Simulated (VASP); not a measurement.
# KCr3O8 (a cell with a defect) in VASP: relaxation of the atoms with PBEsol+U

Aim: the relaxation of the atoms of KCr3O8 (a cell with a defect) with PBEsol+U.

Everything below comes from runs of VASP 6.6.1. Logs are shortened: lines on timing, memory, paths and dates and some standing lists are left out, and cuts for length are marked.

**1. The cell of the first run**

The cell holds a defect, 48 atoms: a = 9.399 Å, b = 11.086 Å, c = 10.201 Å, α = 52.20°, β = 75.10°, γ = 59.05°.

**2. Relaxation of the atoms, PBEsol+U, collinear spin**

File INCAR:

```
SYSTEM = KCr3O8
ALGO = Normal ; EDIFF = 1E-6
EDIFFG = -0.015 ; ENCUT = 520
GGA = PS ; IBRION = 2
ISIF = 2 ; ISMEAR = -1
ISPIN = 2 ; LASPH = .TRUE.
LCHARG = .FALSE. ; LDAU = .TRUE.
LDAUJ = 0 0 0 ; LDAUL = -1 2 -1
LDAUPRINT = 1 ; LDAUTYPE = 2
LDAUU = 0 4.5 0 ; LMAXMIX = 4
LORBIT = 11 ; LREAL = Auto
LWAVE = .FALSE. ; MAGMOM = 0 0 0 0 1 1 1 1 1 1 1 1 1 1 1 0 0 0 0 0 0 0 0 0 0 0 0 0 0 0 0 0 0 0 0 0 0 0 0 0 0 0 0 0 0 0 0 0
NCORE = 4 ; NELECT = 371.0
NELM = 150 ; NSW = 90
NUPDOWN = 11.0 ; PREC = Accurate
SIGMA = 0.01
```

File KPOINTS:

```
k-points
0
G
  1 1 1
  0 0 0
```

File POSCAR:

```
KCr3O8
1.0
   -0.6343073400      5.4498874800      7.6316307800
    7.9888148300      0.0000000000      7.6867638000
    8.6231221700      5.4498874800      0.0551330200
K Cr O
4 12 32
Direct
    0.0000150000      0.0011810000      0.0000970000
    0.0003320000     -0.0003740000      0.4996780000
    0.5005440000      0.4992220000     -0.0000810000
    0.5005260000      0.5003000000      0.4998130000
    0.2499910000      0.2501440000      0.2500840000
    0.2510220000      0.2503470000      0.7493350000
    0.7505160000      0.7502180000      0.2497300000
    0.7498070000      0.7498040000      0.7504330000
    0.1676440000      0.5386010000      0.3323880000
    0.1673340000      0.5384230000      0.8328150000
    0.6672580000      0.0384070000      0.3330180000
    0.6679430000      0.0380690000      0.8326450000
    0.3332630000      0.9620420000      0.1667330000
    0.3329200000      0.9622220000      0.6671410000
    0.8328910000      0.4615920000      0.1674720000
    0.8334980000      0.4615760000      0.6669930000
    0.1663510000      0.3906720000      0.3336170000
    0.1670570000      0.3904810000      0.8333080000
    0.6666910000      0.8907630000      0.3332260000
    0.6662020000      0.8902890000      0.8339600000
    0.3337590000      0.1098850000      0.1662390000
    0.3349050000      0.1100460000      0.6655670000
    0.8339810000      0.6095140000      0.1664250000
    0.8335800000      0.6003410000      0.6669670000
    0.2073020000      0.8943010000      0.2920630000
    0.2068210000      0.8953960000      0.7930900000
    0.7075380000      0.3935620000      0.2937090000
    0.7163430000      0.3969050000      0.7853160000
    0.2931690000      0.6063190000      0.2061760000
    0.2927750000      0.6067820000      0.7070360000
    0.7929890000      0.1064240000      0.2074930000
    0.7938320000      0.1052580000      0.7066370000
    0.0238450000      0.2938290000      0.2273780000
    0.0133030000      0.3043490000      0.7228290000
    0.5241940000      0.7941720000      0.2272610000
    0.5234970000      0.7937610000      0.7277400000
    0.2277720000      0.4548720000      0.0237500000
    0.2286460000      0.4552700000      0.5230800000
    0.7287090000      0.9547980000      0.0233940000
    0.7275720000      0.9545630000      0.5241050000
    0.4762650000      0.2061510000      0.2727680000
    0.4772810000      0.2063860000      0.7722130000
    0.9767460000      0.7065020000      0.2724200000
    0.9761830000      0.7058530000      0.7729920000
    0.2722970000      0.0452570000      0.4764220000
    0.2733830000      0.0454640000      0.9756370000
    0.7761730000      0.5404750000      0.4875180000
    0.7719390000      0.5449580000      0.9767660000
```

Potentials or basis: VASP PAW PBE potentials, release 64 (K_sv, Cr_pv, O).

On the command line:

```console
cat potpaw_PBE.64/K_sv/POTCAR potpaw_PBE.64/Cr_pv/POTCAR potpaw_PBE.64/O/POTCAR > POTCAR
mpirun -np 4 vasp_gam > vasp.out
```

OUTCAR:

```text
SYSTEM = KCr3O8
   EDIFF = 1E-6
   EDIFFG = -0.015
   ENCUT = 520
   GGA = PS
   IBRION = 2
   ISIF = 2
   ISMEAR = -1
   ISPIN = 2
   LASPH = .TRUE.
   LORBIT = 11
   LREAL = Auto
   NELECT = 371.0
   NELM = 150
   NSW = 90
   NUPDOWN = 11.0
   PREC = Accurate

 ion  position               nearest neighbor table
   1  0.000  0.001  0.000-  39 2.78  46 2.78  43 2.78  34 2.81  26 2.86  31 2.86
   2  0.000  1.000  0.500-  45 2.78  40 2.78  33 2.78  44 2.78  32 2.86  25 2.87
   3  0.501  0.499  1.000-  48 2.77  37 2.78  41 2.78  36 2.78  29 2.87
   4  0.501  0.500  0.500-  38 2.77  42 2.78  35 2.78  47 2.81  27 2.86  30 2.87
   5  0.250  0.250  0.250-  21 1.95  17 1.95  41 1.97  37 1.97  33 1.97  45 1.97
   6  0.251  0.250  0.749-  22 1.95  18 1.95  38 1.97  46 1.97  42 1.97  34 2.04
   7  0.751  0.750  0.250-  19 1.95  23 1.95  35 1.97  39 1.97  43 1.97  47 2.04
   8  0.750  0.750  0.750-  20 1.95  40 1.97  36 1.97  48 1.97  44 1.97  24 2.03
   9  0.168  0.539  0.332-  29 1.60  17 1.64  43 1.67  38 1.67
  10  0.167  0.538  0.833-  30 1.60  18 1.64  44 1.67  37 1.67
  11  0.667  0.038  0.333-  31 1.60  19 1.64  40 1.67  41 1.67
  12  0.668  0.038  0.833-  32 1.60  20 1.64  42 1.67  39 1.67
  13  0.333  0.962  0.167-  25 1.60  21 1.64  35 1.67  46 1.67
  14  0.333  0.962  0.667-  26 1.60  22 1.64  36 1.67  45 1.67
  15  0.833  0.462  0.167-  27 1.60  23 1.64  33 1.67  48 1.67
  16  0.833  0.462  0.667-  28 1.50  24 1.54  34 1.57  47 1.57
  17  0.166  0.391  0.334-   9 1.64   5 1.95
  18  0.167  0.390  0.833-  10 1.64   6 1.95
  19  0.667  0.891  0.333-  11 1.64   7 1.95
  20  0.666  0.890  0.834-  12 1.64   8 1.95
  21  0.334  0.110  0.166-  13 1.64   5 1.95
  22  0.335  0.110  0.666-  14 1.64   6 1.95
  23  0.834  0.610  0.166-  15 1.64   7 1.95
  24  0.834  0.600  0.667-  16 1.54   8 2.03
  25  0.207  0.894  0.292-  13 1.60   2 2.87
  26  0.207  0.895  0.793-  14 1.60   1 2.86
  27  0.708  0.394  0.294-  15 1.60   4 2.86
  28  0.716  0.397  0.785-  16 1.50
  29  0.293  0.606  0.206-   9 1.60   3 2.87
  30  0.293  0.607  0.707-  10 1.60   4 2.87
  31  0.793  0.106  0.207-  11 1.60   1 2.86
  32  0.794  0.105  0.707-  12 1.60   2 2.86
  33  0.024  0.294  0.227-  15 1.67   5 1.97   2 2.78
  34  0.013  0.304  0.723-  16 1.57   6 2.04   1 2.81
  35  0.524  0.794  0.227-  13 1.67   7 1.97   4 2.78
  36  0.523  0.794  0.728-  14 1.67   8 1.97   3 2.78
  37  0.228  0.455  0.024-  10 1.67   5 1.97   3 2.78
  38  0.229  0.455  0.523-   9 1.67   6 1.97   4 2.77
[... 8 lines left out ...]
  47  0.776  0.540  0.488-  16 1.57   7 2.04   4 2.81
  48  0.772  0.545  0.977-  15 1.67   8 1.97   3 2.77

  LATTYP: Found a base centered monoclinic cell.
 ALAT       =    15.3158916376
 B/A-ratio  =     0.7116644083
 C/A-ratio  =     0.7238472148
 COS(beta)  =    -0.6312832212

  Lattice vectors:

 A1 = (   0.6343073400,  -5.4498874800,  -7.6316307800)
 A2 = (   0.6343073400,   5.4498874800,  -7.6316307800)
 A3 = (   7.9888148300,   0.0000000000,   7.6867638000)

Analysis of symmetry for initial positions (statically):
=====================================================================
 Subroutine PRICEL returns:
 Original cell was already a primitive cell.

 Routine SETGRP: Setting up the symmetry group for a
 base centered monoclinic supercell.

 Subroutine GETGRP returns: Found  1 space group operations
 (whereof  1 operations were pure point group operations)
 out of a pool of  4 trial point group operations.

The static configuration has the point symmetry C_1 .

Analysis of symmetry for dynamics (positions and initial velocities):
=====================================================================
 Subroutine PRICEL returns:
 Original cell was already a primitive cell.

 Routine SETGRP: Setting up the symmetry group for a
 base centered monoclinic supercell.

 Subroutine GETGRP returns: Found  1 space group operations
 (whereof  1 operations were pure point group operations)
 out of a pool of  4 trial point group operations.

The dynamic configuration has the point symmetry C_1 .

[... 183 lines left out ...]
   NSW    =     90    number of steps for IOM
   IBRION =      2    ionic relax: 0-MD 1-quasi-New 2-CG
   NFREE  =      1    steps in history (QN), initial steepest desc. (CG)
   ISIF   =      2    stress and relaxation
   ISYM   =      2    0-nonsym 1-usesym 2-fastsym
   POTIM  = 0.5000    time-step for ionic-motion
   TEBEG  =    0.0;   TEEND  =   0.0 temperature during run
   PSTRESS=    0.0 pullay stress
   NELECT =     371.0000    total number of electrons
   NUPDOWN=      11.0000    fix difference up-down
   EMIN   =  10.00;   EMAX   =-10.00  energy-range for DOS
   EFERMI =   0.00;   METHOD = LEGACY
   ISMEAR =    -1;   SIGMA  =   0.01  broadening in eV -4-tet -1-fermi 0-gaus
   EFERMI_NEDOS =   21; number of points for ismear=-14 and -15
   IALGO  =     38    algorithm
   IMIX   =      4    mixing-type and parameters
     AMIX     =   0.40;   BMIX     =  1.00
     AMIX_MAG =   1.60;   BMIX_MAG =  1.00
  volume/ion in A,a.u.               =      14.95       100.90
  Fermi-wavevector in a.u.,A,eV,Ry     =   1.313881  2.482875 23.487516  1.726284
  Thomas-Fermi vector in A             =   2.444173
   LORBIT       =     11    0 simple, 1 ext, 2 COOP (PROOUT), +10 PAW based schemes
 LDA+U is selected, type is set to LDAUTYPE =  2
   angular momentum for each species LDAUL =    -1    2   -1
   U (eV)           for each species LDAUU =   0.0  4.5  0.0
   J (eV)           for each species LDAUJ =   0.0  0.0  0.0
   GGA     = PS    functional components
   LHFCALC =     F    Hartree Fock is set to
   AEXX    =    0.0000 exact exchange contribution
   IVDW    =     0    specifies the selected vdW correction
   LEPSILON=     F    determine dielectric tensor
   LRPA    =     F    only Hartree local field effects (RPA)
 conjugate gradient relaxation of ions
 spin polarized calculation
  energy-cutoff  :      520.00
  volume of cell :      717.68
 maximum number of plane-waves:      9663
 NGX is ok and might be reduce to    70
   NGX = 35   NGY = 41   NGZ = 37

--------------------------------------- Ionic step        1  -------------------------------------------

 number of electron     370.9999995 magnetization      10.9999997

 Free energy of the ion-electron system (eV)
  ---------------------------------------------------
  ext. energy  EPLUGINS =         0.00000000
  ---------------------------------------------------
  free energy    TOTEN  =      -329.67789371 eV

  energy without entropy =     -329.66407685  energy(sigma->0) =     -329.67098528

------------------------ aborting loop because EDIFF is reached ----------------------------------------

  FORCE on cell =-STRESS in cart. coord.  units (eV):
  Direction    XX          YY          ZZ          XY          YZ          ZX
  --------------------------------------------------------------------------------------
  -------------------------------------------------------------------------------------
  Total        7.6975200      6.0357005      5.2295080     -0.0149739      0.0288076      1.1129696
  in kB       17.1842767     13.4743590     11.6745801     -0.0334285      0.0643113      2.4846416
  external PRESSURE =      14.1110719 kB  Pullay stress =       0.0000000 kB
[... 227 lines left out ...]
  FREE ENERGIE OF THE ION-ELECTRON SYSTEM (eV)
  ---------------------------------------------------
  free  energy   TOTEN  =      -330.8319741269 eV

  energy  without entropy=     -330.8315463969  energy(sigma->0) =     -330.83176026

[... ionic steps 4 to 15 ...]

--------------------------------------- Ionic step       16  -------------------------------------------

 number of electron     370.9999987 magnetization      10.9999998

------------------------ aborting loop because EDIFF is reached ----------------------------------------
[... 555 lines left out ...]
--------------------------------------- Ionic step       18  -------------------------------------------

 number of electron     370.9999987 magnetization      10.9999998

 Free energy of the ion-electron system (eV)
  ---------------------------------------------------
  ext. energy  EPLUGINS =         0.00000000
  ---------------------------------------------------
  free energy    TOTEN  =      -330.87911289 eV

  energy without entropy =     -330.87891447  energy(sigma->0) =     -330.87901368

 E-fermi :  -0.2994     XC(G=0):  -9.1699

 val. band max:       -0.1066053845   @ k =   0.0000   0.0000   0.0000
 cond. band min:       0.0341881092   @ k =   0.0000   0.0000   0.0000
 fundamental gap:      0.1407934937
 Fermi energy:        -0.0327800997

 spin component 1

 k-point     1 :       0.0000    0.0000    0.0000
  band No.  band energies     occupation
      1     -44.1749      1.00000
      2     -44.1747      1.00000
      3     -44.1735      1.00000
      4     -44.1732      1.00000
      5     -44.1727      1.00000
      6     -44.1724      1.00000
[... 189 lines left out ...]
    196       2.2055      0.00000
    197       2.2663      0.00000
 Fermi energy:        -0.2994270332

 spin component 2

 k-point     1 :       0.0000    0.0000    0.0000
  band No.  band energies     occupation
      1     -44.0248      1.00000
      2     -44.0245      1.00000
      3     -44.0236      1.00000
      4     -44.0233      1.00000
      5     -44.0222      1.00000
      6     -44.0221      1.00000
[... 189 lines left out ...]
    196       3.0385      0.00000
    197       3.1402      0.00000
 [bands above 197 left out]

------------------------ aborting loop because EDIFF is reached ----------------------------------------

  FORCE on cell =-STRESS in cart. coord.  units (eV):
  Direction    XX          YY          ZZ          XY          YZ          ZX
  --------------------------------------------------------------------------------------
  -------------------------------------------------------------------------------------
  Total       -5.5562675     -4.9620208     -4.7569675      0.0044835      0.0551026     -0.3877798
  in kB      -12.4040521    -11.0774300    -10.6196601      0.0100092      0.1230134     -0.8656965
  external PRESSURE =     -11.3670474 kB  Pullay stress =       0.0000000 kB
[... 63 lines left out ...]
  FREE ENERGIE OF THE ION-ELECTRON SYSTEM (eV)
  ---------------------------------------------------
  free  energy   TOTEN  =      -330.8791128876 eV

  energy  without entropy=     -330.8789144683  energy(sigma->0) =     -330.87901368

 reached required accuracy - stopping structural energy minimisation

 total charge

# of ion       s       p       d       tot
------------------------------------------
    1        1.950   5.570   0.021   7.542
    2        1.950   5.570   0.021   7.542
    3        1.950   5.571   0.021   7.542
    4        1.950   5.571   0.021   7.542
    5        0.304   6.368   3.926  10.598
    6        0.304   6.368   3.927  10.599
[... 40 lines left out ...]
   47        1.577   3.419   0.000   4.996
   48        1.577   3.419   0.000   4.996
--------------------------------------------------
tot         64.110 210.328  51.837 326.275

 magnetization (x)

# of ion       s       p       d       tot
------------------------------------------
    1        0.000  -0.000   0.000  -0.000
    2        0.000  -0.000   0.000  -0.000
    3        0.000  -0.000   0.000  -0.000
    4        0.000  -0.000   0.000  -0.000
    5        0.018   0.026   2.748   2.793
    6        0.018   0.026   2.747   2.792
[... 40 lines left out ...]
   47       -0.002  -0.057   0.000  -0.059
   48       -0.002  -0.057   0.000  -0.059
--------------------------------------------------
tot          0.026  -1.455  12.269  10.840
```

It took 49 min on 4 MPI ranks of Intel Xeon Platinum 8488C (Sapphire Rapids), shared host; peak memory 0.45 GiB.

Results:

```
Free energy                                           : -330.8791 eV
Energy gained by relaxing                             : 25.0 meV/atom
Ionic steps                                           : 18
Largest force after relaxing                          : 0.009 eV/Å
Net moment                                            : 11.00 μB per cell
Site moments                                          : K -0.00; Cr +2.79, +0.17 (each value once); O -0.07, -0.01, -0.06 (each value once) μB
Valence electrons inside the program's atomic spheres : K 7.54; Cr 10.60, 11.79, 11.80 (each value once); O 4.99, 4.93, 5.00 (each value once)
```

Forces on the atoms (eV/Å):
```
K   -0.003  0.002 -0.004
K    0.000  0.001  0.001
K    0.001  0.000  0.002
K    0.001  0.001  0.001
Cr  -0.002  0.000  0.000
Cr   0.000  0.000 -0.002
Cr   0.000  0.001 -0.002
Cr  -0.001 -0.001  0.004
Cr  -0.001  0.000 -0.003
Cr   0.001 -0.001  0.000
Cr   0.004 -0.001 -0.002
Cr   0.001 -0.001 -0.006
Cr  -0.002 -0.001  0.007
Cr  -0.003  0.000  0.007
Cr  -0.003  0.000  0.007
Cr   0.001  0.001 -0.002
O    0.000  0.000 -0.002
O    0.002 -0.001 -0.002
O    0.003  0.002 -0.002
O    0.007  0.000  0.004
O   -0.001  0.001  0.001
O   -0.001 -0.001  0.000
O   -0.002  0.001  0.002
O   -0.003  0.001  0.004
O    0.002  0.000 -0.006
O    0.001 -0.001 -0.005
O    0.002 -0.003 -0.003
O    0.004 -0.002 -0.002
O    0.000  0.001  0.001
O    0.000 -0.001  0.003
O   -0.002  0.001  0.004
O    0.002  0.001 -0.001
O    0.002  0.000 -0.001
O   -0.003  0.005 -0.005
O   -0.001 -0.002 -0.002
O    0.002  0.000  0.000
O    0.002 -0.003 -0.001
O    0.001 -0.005 -0.004
O    0.004 -0.008  0.000
O    0.003 -0.004  0.001
O    0.000  0.000  0.001
O   -0.002  0.002  0.004
O   -0.002  0.001 -0.002
O    0.001  0.001  0.002
O   -0.002  0.005  0.003
O    0.000  0.003 -0.002
O   -0.008  0.000 -0.001
O   -0.003  0.005  0.003
```

The path:
| step | energy change (eV) | largest force (eV/Å) | pressure (GPa) |
| --- | --- | --- | --- |
| 1 | 0.0000 | 6.6897 | 1.41 |
| 2 | 1.1599 | 4.6173 | -2.37 |
| 3 | -1.1541 | 1.8406 | -0.91 |
| 4 | -1.1546 | 1.7998 | -0.88 |
| 5 | -0.9414 | 5.6063 | -1.33 |
| 6 | -1.1928 | 0.2034 | -1.05 |
| 7 | -1.1966 | 0.2938 | -1.12 |
| 8 | -1.1968 | 0.2133 | -1.11 |
| 9 | -1.1995 | 0.1281 | -1.11 |
| 10 | -1.1995 | 0.1130 | -1.10 |
| 11 | -1.2005 | 0.0728 | -1.11 |
| 12 | -1.2005 | 0.0773 | -1.12 |
| 13 | -1.2010 | 0.0617 | -1.12 |
| 14 | -1.2011 | 0.0416 | -1.11 |
| 15 | -1.2012 | 0.0318 | -1.14 |
| 16 | -1.2012 | 0.0180 | -1.14 |
| 17 | -1.2012 | 0.0170 | -1.14 |
| 18 | -1.2012 | 0.0089 | -1.14 |

Final structure:
```
CELL_PARAMETERS angstrom
-0.63431 5.44989 7.63163
7.98881 0.00000 7.68676
8.62312 5.44989 0.05513
ATOMIC_POSITIONS crystal
K 0.00000 0.00109 0.00010
K 0.00037 0.99959 0.49971
K 0.50060 0.49929 0.99981
K 0.50062 0.50028 0.49991
Cr 0.25005 0.25008 0.25009
Cr 0.25094 0.25038 0.74937
Cr 0.75050 0.75022 0.24978
Cr 0.74984 0.74981 0.75044
Cr 0.16767 0.53876 0.33238
Cr 0.16731 0.53866 0.83282
Cr 0.66729 0.03859 0.33303
Cr 0.66788 0.03831 0.83260
Cr 0.33324 0.96184 0.16670
Cr 0.33294 0.96202 0.66712
Cr 0.83290 0.46140 0.16751
Cr 0.83352 0.46140 0.66704
O 0.16581 0.39021 0.33417
O 0.16648 0.39008 0.83386
O 0.66612 0.89028 0.33387
O 0.66567 0.88979 0.83458
O 0.33441 0.11025 0.16570
O 0.33535 0.11052 0.66501
O 0.83456 0.60993 0.16591
O 0.83422 0.60989 0.66625
O 0.20757 0.89399 0.29184
O 0.20706 0.89511 0.79276
O 0.70772 0.39334 0.29341
O 0.70878 0.39235 0.79285
O 0.29297 0.60656 0.20643
O 0.29247 0.60712 0.70724
O 0.79273 0.10675 0.20773
O 0.79361 0.10553 0.70692
O 0.02450 0.29281 0.22862
O 0.02537 0.29339 0.72766
O 0.52479 0.79315 0.22845
O 0.52420 0.79276 0.72898
O 0.22890 0.45411 0.02440
O 0.22975 0.45449 0.52372
O 0.72960 0.95407 0.02404
O 0.72869 0.95386 0.52473
O 0.47569 0.20715 0.27161
O 0.47653 0.20738 0.77099
O 0.97611 0.70745 0.27119
O 0.97554 0.70692 0.77170
O 0.27117 0.04607 0.47576
O 0.27212 0.04625 0.97500
O 0.77152 0.54631 0.47551
O 0.77092 0.54578 0.97611
```

Eigenvalues of the final occupation matrices:
| site | spin | trace | eigenvalues |
| --- | --- | --- | --- |
| site 5 d | 1 | 3.36 | 0.31 0.32 0.84 0.94 0.95 |
| site 5 d | 2 | 0.60 | 0.05 0.05 0.06 0.22 0.22 |
| site 6 d | 1 | 3.36 | 0.31 0.32 0.84 0.94 0.95 |
| site 6 d | 2 | 0.60 | 0.05 0.05 0.06 0.22 0.22 |
| site 7 d | 1 | 3.36 | 0.31 0.32 0.84 0.94 0.95 |
| site 7 d | 2 | 0.60 | 0.05 0.05 0.06 0.22 0.22 |
| site 8 d | 1 | 3.36 | 0.31 0.32 0.84 0.94 0.95 |
| site 8 d | 2 | 0.60 | 0.05 0.05 0.06 0.22 0.22 |
| site 9 d | 1 | 2.36 | 0.38 0.39 0.51 0.52 0.57 |
| site 9 d | 2 | 2.21 | 0.33 0.34 0.48 0.50 0.56 |
| site 10 d | 1 | 2.36 | 0.38 0.39 0.51 0.52 0.57 |
| site 10 d | 2 | 2.21 | 0.33 0.34 0.48 0.50 0.56 |

Caveat: the k points lie up to 0.78 Å⁻¹ apart; the cell carries a net charge on a neutralising background, which shifts energy and pressure; the cell is charged against a uniform background, so pressure and absolute levels hang on convention; the PAW data sets were made with another functional, which shifts forces and pressure a little; the total moment is fixed, so each spin has its own Fermi level.
